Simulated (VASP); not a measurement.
# SmCu (Pm-3m) in VASP: further runs

One crystal, SmCu, is run at these levels: PBE; tasks: single point.

Program: VASP 6.6.1. These are calculated values, not measurements. Logs are shortened: lines on timing, memory, paths and dates and some standing lists are left out, and cuts for length are marked.

## 1. Starting point

It takes space group Pm-3m (No. 221, cubic). Conventional cell: a = 3.522 Å, b = 3.522 Å, c = 3.522 Å, α = 90.00°, β = 90.00°, γ = 90.00°. Sm (site symmetry m-3m) is surrounded by 8 Cu at 3.05 Å. Cu (site symmetry m-3m) has 8 Sm at 3.05 Å as nearest neighbours.

The cell comes from a database or a generator and needn't be the stable form of this composition.

## 2. Single point, PBE, collinear spin, ferromagnetic start

INCAR reads:

```
SYSTEM = SmCu
PREC     = Accurate       ! precision mode
ENCUT    = 460            ! plane-wave cutoff, eV
EDIFF    = 1E-6           ! SCF threshold, eV
ISMEAR   = 1              ! smearing method
SIGMA    = 0.1            ! smearing width, eV
LREAL    = .FALSE.        ! projectors in reciprocal space
LASPH    = .TRUE.         ! aspherical terms in the spheres
NELM     = 100            ! most SCF steps
ALGO     = Normal         ! electronic algorithm
ISIF     = 2              ! what is computed and relaxed
LWAVE    = .FALSE.        ! write WAVECAR
LCHARG   = .FALSE.        ! write CHGCAR
ISPIN    = 2              ! spin polarisation
MAGMOM   = 5 0.6          ! initial moments
LORBIT   = 11             ! projections on sites
LMAXMIX  = 6              ! l up to which the mixer works
GGA      = PE             ! functional
ADDGRID  = .FALSE.
```

KPOINTS reads:

```
Automatic mesh
0
G
  16 16 16
  0 0 0
```

POSCAR reads:

```
SmCu
1.0
    3.5215754400      0.0000000000      0.0000000000
    0.0000000000      3.5215754400      0.0000000000
    0.0000000000      0.0000000000      3.5215754400
Sm Cu
1 1
Direct
    0.5000000000      0.5000000000      0.5000000000
    0.0000000000      0.0000000000      0.0000000000
```

Potentials or basis: VASP PAW PBE potentials, release 64 (Sm_3, Cu_pv), 4f in core.

Launch:

```console
$ cat potpaw_PBE.64/Sm_3/POTCAR potpaw_PBE.64/Cu_pv/POTCAR > POTCAR
$ mpirun -np 1 vasp_std > vasp.out
```

OUTCAR:

```text
SYSTEM = SmCu
   PREC = Accurate
   ENCUT = 460
   EDIFF = 1E-6
   ISMEAR = 1
   LREAL = .FALSE.
   LASPH = .TRUE.
   NELM = 100
   ISIF = 2
   ISPIN = 2
   LORBIT = 11
   GGA = PE

 Found    165 irreducible k-points:

 Following reciprocal coordinates:
            Coordinates               Weight
  0.000000  0.000000  0.000000      1.000000
  0.062500  0.000000  0.000000      6.000000
  0.125000  0.000000  0.000000      6.000000
  0.187500  0.000000  0.000000      6.000000
  0.250000  0.000000  0.000000      6.000000
  0.312500  0.000000  0.000000      6.000000
   k-points           NKPTS =    165   k-points in BZ     NKDIM =    165   number of bands    NBANDS=     21
   number of dos      NEDOS =    301   number of ions     NIONS =      2
   total plane-waves  NPLWV =  21952
   dimension x,y,z NGX =    28 NGY =   28 NGZ =   28
   dimension x,y,z NGXF=    56 NGYF=   56 NGZF=   56
   ions per type =               1   1
   NGX,Y,Z   is equivalent  to a cutoff of  13.22, 13.22, 13.22 a.u.
   NGXF,Y,Z  is equivalent  to a cutoff of  26.44, 26.44, 26.44 a.u.
 SYSTEM =  SmCu
   PREC   = accura    normal or accurate (medium, high low for compatibility)
   ISTART =      0    job   : 0-new  1-cont  2-samecut
   ICHARG =      2    charge: 1-file 2-atom 10-const
   ISPIN  =      2    spin polarized calculation?
   LNONCOLLINEAR =      F non collinear calculations
   LSORBIT =      F    spin-orbit coupling
   LASPH  =      T    aspherical Exc in radial PAW
   ENCUT  =  460.0 eV  33.81 Ry    5.81 a.u.   6.16  6.16  6.16*2*pi/ulx,y,z
   NELM   =    100;   NELMIN=  2; NELMDL= -5     # of ELM steps
   EDIFF  = 0.1E-05   stopping-criterion for ELM
   LREAL  =      F    real-space projection
   EDIFFG = 0.1E-04   stopping-criterion for IOM
   NSW    =      0    number of steps for IOM
   IBRION =     -1    ionic relax: 0-MD 1-quasi-New 2-CG
   NFREE  =      0    steps in history (QN), initial steepest desc. (CG)
   ISIF   =      2    stress and relaxation
   ISYM   =      2    0-nonsym 1-usesym 2-fastsym
   POTIM  = 0.5000    time-step for ionic-motion
   TEBEG  =    0.0;   TEEND  =   0.0 temperature during run
   PSTRESS=    0.0 pullay stress
   NELECT =      28.0000    total number of electrons
   NUPDOWN=      -1.0000    fix difference up-down
   EMIN   =  10.00;   EMAX   =-10.00  energy-range for DOS
   EFERMI =   0.00;   METHOD = LEGACY
   ISMEAR =     1;   SIGMA  =   0.10  broadening in eV -4-tet -1-fermi 0-gaus
   EFERMI_NEDOS =   21; number of points for ismear=-14 and -15
   IALGO  =     38    algorithm
   IMIX   =      4    mixing-type and parameters
     AMIX     =   0.40;   BMIX     =  1.00
     AMIX_MAG =   1.60;   BMIX_MAG =  1.00
  volume/ion in A,a.u.               =      21.84       147.36
  Fermi-wavevector in a.u.,A,eV,Ry     =   1.411640  2.667612 27.112690  1.992726
  Thomas-Fermi vector in A             =   2.533470
   LORBIT       =     11    0 simple, 1 ext, 2 COOP (PROOUT), +10 PAW based schemes
   GGA     = PE    functional components
   LHFCALC =     F    Hartree Fock is set to
   AEXX    =    0.0000 exact exchange contribution
   IVDW    =     0    specifies the selected vdW correction
   LEPSILON=     F    determine dielectric tensor
   LRPA    =     F    only Hartree local field effects (RPA)
 spin polarized calculation
 Methfessel and Paxton  Order N= 1 SIGMA  =   0.10
  energy-cutoff  :      460.00
  volume of cell :       43.67
 maximum number of plane-waves:       996
 NGX is ok and might be reduce to    28
   NGX = 13   NGY = 13   NGZ = 13

 number of electron      28.0000043 magnetization       0.0005113

 number of electron      28.0000043 magnetization      -0.0001345

 Free energy of the ion-electron system (eV)
  ---------------------------------------------------
  ext. energy  EPLUGINS =         0.00000000
  ---------------------------------------------------
  free energy    TOTEN  =        -8.76834563 eV

  energy without entropy =       -8.76881710  energy(sigma->0) =       -8.76850279

 E-fermi :   4.3771     XC(G=0): -10.8944

 val. band max:        4.3754834956   @ k =   0.2500   0.1875   0.0000
 cond. band min:       4.3879464266   @ k =   0.4375   0.3125   0.1875
 fundamental gap:      0.0124629310
 Fermi energy:         4.3771107531

 spin component 1

 k-point     1 :       0.0000    0.0000    0.0000
  band No.  band energies     occupation
      1     -65.7806      1.00000
      2     -65.7806      1.00000
      3     -65.7806      1.00000
      4     -36.7936      1.00000
      5     -15.9414      1.00000
      6     -15.9414      1.00000
[... 13 lines left out ...]
     20      10.5501      0.00000
     21      10.5501      0.00000

 k-point     2 :       0.0625    0.0000    0.0000
  band No.  band energies     occupation
      1     -65.7806      1.00000
      2     -65.7806      1.00000
      3     -65.7806      1.00000
      4     -36.7919      1.00000
      5     -15.9688      1.00000
      6     -15.9391      1.00000
[... 13 lines left out ...]
     20      10.9953      0.00000
     21      10.9953      0.00000

 k-point     3 :       0.1250    0.0000    0.0000
  band No.  band energies     occupation
      1     -65.7807      1.00000
      2     -65.7806      1.00000
      3     -65.7806      1.00000
      4     -36.7869      1.00000
      5     -16.0460      1.00000
      6     -15.9328      1.00000
[... 13 lines left out ...]
     20      11.7725      0.00000
     21      11.7725      0.00000

 k-point     4 :       0.1875    0.0000    0.0000
  band No.  band energies     occupation
      1     -65.7808      1.00000
      2     -65.7806      1.00000
      3     -65.7806      1.00000
      4     -36.7794      1.00000
      5     -16.1590      1.00000
      6     -15.9232      1.00000
[... 13 lines left out ...]
     20      12.6028      0.00000
     21      12.6028      0.00000

 k-point     5 :       0.2500    0.0000    0.0000
  band No.  band energies     occupation
      1     -65.7809      1.00000
      2     -65.7806      1.00000
      3     -65.7806      1.00000
      4     -36.7706      1.00000
      5     -16.2886      1.00000
      6     -15.9119      1.00000
[... 13 lines left out ...]
     20      13.4425      0.00000
     21      13.4425      0.00000

 k-point     6 :       0.3125    0.0000    0.0000
  band No.  band energies     occupation
      1     -65.7811      1.00000
      2     -65.7806      1.00000
      3     -65.7806      1.00000
      4     -36.7617      1.00000
      5     -16.4146      1.00000
      6     -15.9006      1.00000
[... 13 lines left out ...]
     20      13.8356      0.00000
     21      14.2859      0.00000

 [... further k-points ...]

 spin component 2

 k-point     1 :       0.0000    0.0000    0.0000
  band No.  band energies     occupation
      1     -65.7803      1.00000
      2     -65.7803      1.00000
      3     -65.7803      1.00000
      4     -36.7937      1.00000
      5     -15.9415      1.00000
      6     -15.9415      1.00000
[... 13 lines left out ...]
     20      10.5501      0.00000
     21      10.5501      0.00000

 k-point     2 :       0.0625    0.0000    0.0000
  band No.  band energies     occupation
      1     -65.7804      1.00000
      2     -65.7804      1.00000
      3     -65.7804      1.00000
      4     -36.7919      1.00000
      5     -15.9689      1.00000
      6     -15.9392      1.00000
[... 13 lines left out ...]
     20      10.9952      0.00000
     21      10.9952      0.00000

 k-point     3 :       0.1250    0.0000    0.0000
  band No.  band energies     occupation
      1     -65.7805      1.00000
      2     -65.7804      1.00000
      3     -65.7804      1.00000
      4     -36.7869      1.00000
      5     -16.0461      1.00000
      6     -15.9329      1.00000
[... 13 lines left out ...]
     20      11.7724      0.00000
     21      11.7724      0.00000

 k-point     4 :       0.1875    0.0000    0.0000
  band No.  band energies     occupation
      1     -65.7806      1.00000
      2     -65.7804      1.00000
      3     -65.7804      1.00000
      4     -36.7795      1.00000
      5     -16.1591      1.00000
      6     -15.9233      1.00000
[... 13 lines left out ...]
     20      12.6027      0.00000
     21      12.6027      0.00000

 k-point     5 :       0.2500    0.0000    0.0000
  band No.  band energies     occupation
      1     -65.7807      1.00000
      2     -65.7804      1.00000
      3     -65.7804      1.00000
      4     -36.7706      1.00000
      5     -16.2887      1.00000
      6     -15.9120      1.00000
[... 13 lines left out ...]
     20      13.4424      0.00000
     21      13.4424      0.00000

 k-point     6 :       0.3125    0.0000    0.0000
  band No.  band energies     occupation
      1     -65.7809      1.00000
      2     -65.7804      1.00000
      3     -65.7804      1.00000
      4     -36.7618      1.00000
      5     -16.4147      1.00000
      6     -15.9007      1.00000
[... 13 lines left out ...]
     20      13.8354      0.00000
     21      14.2858      0.00000

 [... further k-points ...]
[... 5 lines left out ...]
  --------------------------------------------------------------------------------------
  -------------------------------------------------------------------------------------
  Total        0.4026293      0.4026293      0.4026293      0.0000000      0.0000000      0.0000000
  in kB       14.7708308     14.7708308     14.7708308      0.0000000      0.0000000      0.0000000
  external PRESSURE =      14.7708308 kB  Pullay stress =       0.0000000 kB

 VOLUME and BASIS-vectors are now :
 -----------------------------------------------------------------------------
  energy-cutoff  :      460.00
  volume of cell :       43.67
      direct lattice vectors                 reciprocal lattice vectors
     3.521575440  0.000000000  0.000000000     0.283963816  0.000000000  0.000000000
     0.000000000  3.521575440  0.000000000     0.000000000  0.283963816  0.000000000
     0.000000000  0.000000000  3.521575440     0.000000000  0.000000000  0.283963816

 POSITION                                       TOTAL-FORCE (eV/Angst)
 -----------------------------------------------------------------------------------
      1.76079      1.76079      1.76079         0.000000      0.000000      0.000000
      0.00000      0.00000      0.00000         0.000000      0.000000      0.000000
 -----------------------------------------------------------------------------------
    total drift:                               -0.000000      0.000000      0.000000

  FREE ENERGIE OF THE ION-ELECTRON SYSTEM (eV)
  ---------------------------------------------------
  free  energy   TOTEN  =        -8.7683456308 eV

  energy  without entropy=       -8.7688170989  energy(sigma->0) =       -8.76850279

 total charge

# of ion       s       p       d       tot
------------------------------------------
    1        2.207   5.920   0.932   9.059
    2        0.367   6.135   8.830  15.332
--------------------------------------------------
tot          2.574  12.055   9.763  24.392

 magnetization (x)

# of ion       s       p       d       tot
------------------------------------------
    1       -0.000  -0.000  -0.000  -0.000
    2        0.000  -0.000   0.000   0.000
--------------------------------------------------
tot          0.000  -0.000  -0.000  -0.000
```

It took 2 min on 1 thread of Intel Xeon 6975P-C (Granite Rapids), shared host; peak memory 0.32 GiB.

These settings aren't checked as converged: the numbers below hold their error.

Results:

```yaml
Free_energy: -8.7683 eV
Pressure: 1.5 GPa
Band_gap_on_the_k_mesh: none (metal or under the smearing width)
Net_moment: 0.00 μB per cell
Valence_electrons_inside_the_program's_atomic_spheres: Sm 9.06; Cu 15.33
```

Caveat: the cutoff is under 1.25 times the usual one of these potentials, so pressure, stress and relaxed cells hold a basis-set (Pulay) error; the magnetic or orbital state may not be the lowest; spin-orbit coupling is left out, which moves the levels of the heavy elements; the 4f electrons are frozen in the core as for a trivalent ion, so they carry no moment and show no levels.

[end of part 1 of 2]
